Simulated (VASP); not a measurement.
Here is a VASP 6.6.1 calculation.

The input INCAR:

```
PREC = Accurate
ENCUT = 520
EDIFF = 1E-6
ISMEAR = -1
SIGMA = 0.03
LREAL = F
LASPH = T
NELM = 150
ALGO = Normal
ISIF = 2
LWAVE = F
LCHARG = F
ISPIN = 2
MAGMOM = 0 -2
LORBIT = 11
LMAXMIX = 4
GGA = CA
NBANDS = 16
```

KPOINTS

```
regular mesh
0
Gamma
  13 13 13
```

Contents of POSCAR:

```
BeCo
1.0
    2.5717533100      0.0000000000      0.0000000000
    0.0000000000      2.5717533100      0.0000000000
    0.0000000000      0.0000000000      2.5717533100
Be Co
1 1
Direct
    0.0000000000      0.0000000000      0.0000000000
    0.5000000000      0.5000000000      0.5000000000
```

Potentials or basis: VASP PAW LDA potentials, release 64 (Be, Co).

Launch:

```bash
$ cat potpaw_LDA.64/Be/POTCAR potpaw_LDA.64/Co/POTCAR > POTCAR
$ mpirun -np 1 vasp_std > vasp.out
```

(1) Estimate the site moments.

(2) Predict the band gap on the k mesh.

(3) Predict the pressure.

## Answers

(1) Be +0.02; Co -0.38 μB.

(2) none (metal or under the smearing width).

(3) -8.0 GPa.

Run time: the LDA single point behind this (2 atoms in its input) took 30 s on one MPI rank of Intel Xeon Platinum 8559C (Emerald Rapids). The host was shared with other jobs.
